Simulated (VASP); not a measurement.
A run of VASP 6.6.1:

The input INCAR:

```
PREC = Accurate
ENCUT = 600
EDIFF = 1E-7
ISMEAR = -1
SIGMA = 0.05
LREAL = F
LASPH = T
NELM = 80
ALGO = Fast
ISIF = 3
LWAVE = F
LCHARG = F
GGA = B5
ALDAX = 1.0
AGGAX = 1.0
AGGAC = 1.0
ALDAC = 0.0
IVDW = 13
VDW_S6 = 1.0
VDW_S8 = 2.34076671
VDW_A1 = 0.44488865
VDW_A2 = 4.0933009
IBRION = 2
NSW = 40
EDIFFG = -0.02
```

File KPOINTS:

```
regular mesh
0
Gamma
  8 8 8
```

File POSCAR:

```
YSb
1.0
    0.0000000000      3.0950000000      3.0950000000
    3.0950000000      0.0000000000      3.0950000000
    3.0950000000      3.0950000000      0.0000000000
Sb Y
1 1
Direct
    0.0000000000      0.0000000000      0.0000000000
    0.5000000000      0.5000000000      0.5000000000
```

Potentials or basis: VASP PAW PBE potentials, release 64 (Sb, Y_sv).

Run with:

```sh
$ cat potpaw_PBE.64/Sb/POTCAR potpaw_PBE.64/Y_sv/POTCAR > POTCAR
$ mpirun -np 1 vasp_std > vasp.out
```

Hardware: 1 thread of AMD EPYC 9R45 96-Core Processor (Zen 5) (shared host).

Problem. How long does it take, and how much memory?

Solution. It took 3.1 min on 1 thread of AMD EPYC 9R45 96-Core Processor (Zen 5), on a shared host, peak memory 0.22 GiB. Counts: scf iterations 58, k points 29, ion steps 3.
